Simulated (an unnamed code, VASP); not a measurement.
**Cross-check of SnSeS between VASP and the unnamed code**

One calculation is typed for both programs; each brings its own data sets. How far apart do they land? Of the first pair: The structure shown is the start of the unnamed-code relaxation below; VASP solves that cell, so the two are compared at the walk's first step.

Method: plane waves, with VASP 6.6.1 beside it; RPBE, in the unnamed code.

### Step 1. Set-up

The cell holds 3 atoms: 1 Sn, 1 Se and 1 S. Cell: a = 3.675 Å, b = 3.675 Å, c = 29.694 Å, α = 90.0°, β = 90.0°, γ = 120.0°. As first built, before any earlier steps moved the atoms or strained the cell (in the runner's words): the Se of the upper face replaced by S in a single layer of SnSe2. Vacuum lies along c. The height across the vacuum is the one that the program set for its solve, not the one typed.

As a file:

```cif
data_structure
_symmetry_space_group_name_H-M 'P 1'
_symmetry_Int_Tables_number 1
_cell_length_a 3.6753
_cell_length_b 3.6753
_cell_length_c 29.6938
_cell_angle_alpha 90.000
_cell_angle_beta 90.000
_cell_angle_gamma 120.000
_cell_volume 347.35
loop_
_atom_site_label
_atom_site_type_symbol
_atom_site_fract_x
_atom_site_fract_y
_atom_site_fract_z
_atom_site_occupancy
Sn1 Sn 0.00000 0.00000 0.32087 1
Se2 Se 0.33333 0.66667 0.27125 1
S3 S 0.66667 0.33333 0.37049 1
```

### Step 2. The unnamed code: relaxation, RPBE

The unnamed code runs on its default PAW (the set named soft_2) files.

The two programs are compared at the cell with which this relaxation starts, whose forces are those of its first step.

input.yaml

```yaml
crystal:
  lattice:
    - [3.67525198, 0.0, 0.0]
    - [-1.83762599, 3.18286158, 0.0]
    - [0.0, 0.0, 19.055728]
  atoms:
    - { symbol: Sn, position: [0.0, 0.0, 0.5] }
    - { symbol: Se, position: [0.3333333333, 0.6666666667, 0.42267724] }
    - { symbol: S, position: [0.6666666667, 0.3333333333, 0.57732276] }
  periodic: [true, true, false]
kpoints:
  mp_grid: { grid: [7, 7, 1] }
scf:
  occupations: { method: fermi_dirac, width: 0.05 }
hamiltonian:
  xc: rpbe
output:
  forces: true
  stress: true
  write_density: true
  write_potential: true
  elf: true
  volumetric_format: npy
relax:
  f_tol: 0.02
  max_steps: 50
  cell: {}
```

On the command line:

```
dft run input.yaml --threads 1 --pin off --max-ram 4096MiB --backend cpu --events-out ev --progress --plain --runs-dir out
```

Numbers of over 12 decimals in the logs are rounded to 6 here.

The log of the run:

```text
Warning: crystal.periodic: the lattice vector that does not repeat stood 0.000° off the slab's normal, 19.056 Å along it as the deck builds it. The run solves the slab on a vector along the normal, 29.694 Å long, with every atom where it was (on the deck's vector they left 16.11 Å outside them, and the widest stretch free of ions among them is 1.47 Å). A fractional position that the run reports is one of the run's ce [...]
crystal.periodic: the lattice vector that does not repeat stood 0.000° off the slab's normal, 19.056 Å along it as the deck builds it. The run solves the slab on a vector along the normal, 29.694 Å long, with every atom where it was (on the deck's vector they left 16.11 Å outside them, and the widest stretch free of ions among them is 1.47 Å). A fractional position that the run reports is one of the run's cell, which [...]
Engine: dft, x86_64-unknown-linux-gnu
Pseudopotentials: kind: paw
Pseudopotential: Sn, paw, valence charge 14, recommended cutoff 420 eV (normal), Sn.paw
Pseudopotential: Se, paw, valence charge 16, recommended cutoff 420 eV (normal), Se.paw
Pseudopotential: S, paw, valence charge 6, recommended cutoff 420 eV (normal), S.paw
Functional definition: RPBE
  parameter kappa = 0.804
  parameter beta = 0.066725
  exchange = rpbe_x(kappa = kappa, mu = beta*pi^2/3)
  correlation = pbe_c(beta = beta)
Crystal: 3 atoms, lattice volume = 347.352 Å³
Basis set: ecut = 420 eV, 6783 PW (Γ), exchange–correlation on 50×50×400 points (8 copies of the dense FFT grid, shifted against one another)
Bands: 22, of which v1, the nominal top of the filled ones, is band 18 counted from 1 (17 counted from 0)
Symmetry: 6 space group operations
Space group: P3m1 (ITA 156), of the structure as read, at distance tolerance 7.0e-5 Å
k-points: 8 of 49 (time reversal used)
Non-local potential: Sn, projectors of the file, l = 0: 2, l = 1: 2, l = 2: 2, l = 3: 2
Non-local potential: Se, projectors of the file, l = 0: 2, l = 1: 2, l = 2: 3, l = 3: 1
Non-local potential: S, projectors of the file, l = 0: 2, l = 1: 2, l = 2: 2
PAW form: soft (Blöchl's): semilocal exchange-correlation on the pseudo side does not see the compensation charge
PAW frozen core: Sn, regenerated for the run's functional, and the local potential with it (the file was generated under x = pbe(κ = 0.804, μ = 0.219515), c = pbe(β = 0.066725))
PAW frozen core: Se, regenerated for the run's functional, and the local potential with it (the file was generated under x = pbe(κ = 0.804, μ = 0.219515), c = pbe(β = 0.066725))
PAW frozen core: S, regenerated for the run's functional, and the local potential with it (the file was generated under x = pbe(κ = 0.804, μ = 0.219515), c = pbe(β = 0.066725))
PAW one-centre angular grid: Sn, 590 points (default); XC on 64 Gauss nodes
[...]
SCF iter   7: F=-12414.542835 eV  HF=-12414.542835 eV  |F-HF|=8.29e-8  |Δ(HF+E_count)|=   5.64e-7  Δρ=6.32e-6  dr2=2.18e-7  ethr=8.33e-10  ⟨swp⟩=13.0  Hψ=1794  notcnv=0
SCF 4 converged in 7 iterations: F = -12414.542835 eV  dr2 = 2.18e-7
relax step   4: F+E_penalty+E_count = -12414.54283535 eV  Δ(F+E_penalty+E_count) = +3.642e-3 eV  max|allowed force component| = 3.664e-1 eV/Å  Δτ_max = 0.0372 Å  P = -0.205 N/m  Ω = 376.470 Å³  energy of the carried Pulay correction = -1.702e-3 eV  fix = [c, alpha, beta]  (7 SCF iters, dr2 threshold 3.00e-7 eV, rejected (line search))
[...]
relax step   5: F+E_penalty+E_count = -12414.54987110 eV  Δ(F+E_penalty+E_count) = -3.394e-3 eV  max|allowed force component| = 5.559e-3 eV/Å  Δτ_max = 0.0132 Å  P = -0.021 N/m  Ω = 376.721 Å³  energy of the carried Pulay correction = -1.716e-3 eV  fix = [c, alpha, beta]  reactions: c -0.000 N/m  (12 SCF iters, accepted)
[...]
relax step   6: F+E_penalty+E_count = -12414.55145742 eV  Δ(F+E_penalty+E_count) = -1.586e-3 eV  max|allowed force component| = 6.521e-3 eV/Å  Δτ_max = 0.0000 Å  P = -0.025 N/m  Ω = 376.721 Å³  fix = [c, alpha, beta]  reactions: c -0.000 N/m  stress off target by 2.47e-2 N/m on what of the cell is left free  SCF on the basis re-selected at this cell (its energy is not comparable with the rows above)  (10 SCF iters)
basis re-selected at this cell: Δ(F+E_penalty+E_count) = -1.586e-3 eV, ΔP = -0.003 N/m vs the last step (what re-selecting the basis moved, of the pressure what is left beyond the Pulay correction that the steps carried, after the strain that the cell walked since its last selection, with what the two solves' SCF thresholds leave and, on support functions, any second-order correction that the steps lacked; it is no measure of the basis error at this ecutwfc). The dense FFT grid was sized anew with the basis: this SCF ran on 27×27×200 points, the steps before it on 25×25×200, so part of this shift can come from that change (see relax.cell in the input reference). [rest of the remark cut]
SCF converged after 10 iterations
Free energy (F): -12414.551457 eV
Harris-Foulkes:  -12414.551457 eV  (|F-HF|=1.38e-9)
Internal energy: -12414.551454 eV  (E = F + TS)
E sigma→0 (E₀):  -12414.551456 eV
Entropy (-TS):   -0.000003 eV (-0.001 meV/atom)
Fermi energy:    -5.686107 eV
--- Per-component energies (eV) ---
  E_band       = -977.083641
  E_kinetic    = 409.358923
  E_local      = -59001.214232  (includes V_loc(G=0)·N_el)
  E_nonlocal   = -600.723124
  E_hartree    = 29320.186389
  E_xc         = -581.978711
  E_vxc        = -277.316997  (∫ρ·V_xc dr)
  E_paw        = -6670.192272  (= ΣΔE_a)
  E_vpaw       = -147.560297  (= ΣTr[D̂ρ^β])
  E_aug_tail   = -0.000601  (compensation charges beyond the density's cutoff)
  E_ewald      = 24710.297064
  E_core_change = -0.284890  (= ΣΔE_core)
  E_smearing   = -0.000003  (= −TS)
  E_closure    = 0.000000  (closes the sum)
  Σ components = -12414.551457   (vs F -12414.551457, Δ=0.00e0)
--- Forces (eV/Å), atoms counted from 1 ---
  atom   1  Sn     0.00000000     0.00000000    -0.00060873
  atom   2  Se     0.00000000     0.00000000     0.00652194
  atom   3  S      0.00000000    -0.00000000    -0.00591173
  max |Σ_I F_I| component: 1.48e-6 eV/Å
--- 2D stress c σ (N/m, compression-positive) ---
       -0.024678      -0.000000       0.000000
       -0.000000      -0.024678       0.000000
        0.000000       0.000000      -0.000000
  P = ½ c Tr σ = -0.0247 N/m
--- Band table (eV; the first three rows and the last of 8) ---
  k-point 0: bands = [... 14 lower, -7.1110, -7.1110, -6.2532, -6.2532, -4.6134, -2.9195, -1.4432, -1.4432]
  k-point 1: bands = [... 14 lower, -7.4832, -7.1993, -7.0680, -6.2807, -4.0465, -2.2255, -1.3864, -1.0354]
  k-point 2: bands = [... 14 lower, -8.1628, -8.0988, -6.9316, -6.4406, -4.4751, -1.8847, -0.5097, -0.4310]
  k-point 7: bands = [... 14 lower, -9.6086, -8.9596, -7.2053, -6.8079, -4.1987, -0.8823, -0.4584, 0.2560]
  the weakly bound empty levels are not read free of the cell's end (no_gap_told)
--- Relaxed structure (5 steps of the walk, 4 accepted, 1 SCFs on fresh bases) ---
  F+E_penalty+E_count = -12414.55145742 eV   max|allowed force component| = 6.521e-3 eV/Å   (the final SCF, on the basis selected at the relaxed cell)
  cell:  # Å, volume = 376.7211 Å³
    - [3.827472, 0.0, 0]
    - [-1.913736, 3.314688, 0]
    - [0, 0, 29.693766]
  atoms:
    - { symbol: Sn, position: [1.0599891972489273e-18, 0, 0.322643] }
    - { symbol: Se, position: [0.333333, 0.666667, 0.268174] }
    - { symbol: S, position: [0.666667, 0.333333, 0.371795] }
```

Run time: 70 s. Hardware: 1 thread of Intel Xeon Platinum 8375C at 2.90GHz (Ice Lake), shared host; peak memory 0.58 GiB.

### Step 3. VASP: single point, RPBE, start cell, pair 1

The same cell, functional, mesh and smearing now go to VASP, with its own data sets.

Lines of VASP's logs that name or quote its potential files are left out.

INCAR

```
SYSTEM = SnSeS
PREC = Accurate
ENCUT = 400
EDIFF = 1E-06
NELM = 120
ISMEAR = -1
SIGMA = 0.05
LREAL = .FALSE.
ALGO = Normal
GGA = RP
NBANDS = 19
LORBIT = 11
LWAVE = .FALSE.
LCHARG = .FALSE.
ISIF = 2
LDIPOL = .TRUE.
IDIPOL = 3
DIPOL = 0.5 0.5 0.321
LVHAR = .TRUE.
LASPH = .TRUE.
GGA_COMPAT = .FALSE.
EFERMI = MIDGAP
NELMDL = -8
```

POSCAR

```
SnSeS
1.0
    3.6752520000      0.0000000000      0.0000000000
   -1.8376260000      3.1828620000      0.0000000000
    0.0000000000      0.0000000000     29.6937660000
Sn Se S
1 1 1
Direct
    0.0000000000      0.0000000000      0.3208708522
    0.3333333333      0.6666666667      0.2712496286
    0.6666666667      0.3333333333      0.3704920757
```

KPOINTS

```
Automatic mesh
0
Gamma
7 7 1
0 0 0
```

Potentials, in the order of the species: Sn_d, Se and S (PBE family, release 64).

On the command line:

```
mpirun -np 1 vasp_std
```

The log of the run:

```text
[banner, memory and clock lines left out]
running    1 mpi-ranks, on    1 nodes
 distrk:  each k-point on    1 cores,    1 groups
 distr:  one band on    1 cores,    1 groups

 POSCAR found type information on POSCAR SnSeS
 POSCAR found :  3 types and       3 ions
|                                                                             |
|               ----> ADVICE to this user running VASP <----                  |
|                                                                             |
|     You enforced a specific xc type in the INCAR file but a different       |
|     [... a line on the potential file left out ...]
|     I HOPE YOU KNOW WHAT YOU ARE DOING!                                     |
|                                                                             |

 LDA part: xc-table for (Slater+PW92), standard interpolation
 POSCAR, INCAR and KPOINTS ok, starting setup
 FFT: planning ... GRIDC
 FFT: planning ... GRID_SOFT
 FFT: planning ... GRID
 WAVECAR not read
 entering main loop
       N       E                     dE             d eps       ncg     rms          rms(c)
DAV:   1     0.173854119362E+03    0.17385E+03   -0.95924E+03   368   0.857E+02
DAV:   2     0.829323442737E+01   -0.16556E+03   -0.16249E+03   399   0.214E+02
DAV:   3    -0.112307726099E+02   -0.19524E+02   -0.19480E+02   383   0.868E+01
DAV:   4    -0.117238610191E+02   -0.49309E+00   -0.49278E+00   466   0.168E+01
DAV:   5    -0.117324658641E+02   -0.86048E-02   -0.86034E-02   474   0.209E+00
DAV:   6    -0.117327065207E+02   -0.24066E-03   -0.24065E-03   455   0.267E-01
DAV:   7    -0.117327101778E+02   -0.36571E-05   -0.36571E-05   466   0.345E-02
DAV:   8    -0.117327102770E+02   -0.99213E-07   -0.99493E-07   381   0.523E-03    0.784E+00
DAV:   9    -0.113213419011E+02    0.41137E+00   -0.10961E+00   474   0.103E+01    0.569E+00
DAV:  10    -0.113153913217E+02    0.59506E-02   -0.52869E-01   385   0.496E+00    0.113E+00
DAV:  11    -0.113043208807E+02    0.11070E-01   -0.54363E-02   410   0.246E+00    0.460E-01
DAV:  12    -0.113036946160E+02    0.62626E-03   -0.10214E-02   426   0.656E-01    0.181E-01
DAV:  13    -0.113038351261E+02   -0.14051E-03   -0.11305E-03   364   0.347E-01    0.951E-02
DAV:  14    -0.113039504479E+02   -0.11532E-03   -0.26045E-04   405   0.102E-01    0.291E-02
[...]
DAV:  18    -0.113041977965E+02   -0.55492E-04   -0.22013E-06   310   0.588E-03    0.271E-03
DAV:  19    -0.113042533247E+02   -0.55528E-04   -0.60987E-06   321   0.752E-03    0.387E-03
DAV:  20    -0.113042717737E+02   -0.18449E-04   -0.80781E-07   340   0.364E-03    0.291E-03
DAV:  21    -0.113042743860E+02   -0.26123E-05   -0.33804E-07   344   0.221E-03    0.145E-03
DAV:  22    -0.113042777879E+02   -0.34019E-05   -0.47383E-08   335   0.979E-04    0.395E-04
DAV:  23    -0.113042806179E+02   -0.28301E-05   -0.56286E-08   324   0.832E-04    0.390E-04
DAV:  24    -0.113042817210E+02   -0.11031E-05   -0.16921E-08   349   0.443E-04    0.171E-04
DAV:  25    -0.113042824473E+02   -0.72621E-06   -0.89123E-09   305   0.329E-04
   1 F= -.11304282E+02 E0= -.11304282E+02  d E =-.100365E-06
```

Hardware: 1 MPI rank of Intel Xeon Platinum 8375C at 2.90GHz (Ice Lake), shared host.

[end of part 1 of 2]

[Lines on the potential files, build, host, timing and source positions are cut from VASP's logs without a mark.]

[Logs are printed without paths, hosts, clocks, repeated set-up lines and the standing remarks that a program may print on its own settings, such as how far it seeks lower states.]

[Hosts, paths, dates, database ids (printed as entryN), source tags and the programs' standing remarks are cut or masked in the printed files.]

[VASP runs that did not converge can be left out without a line of their own.]
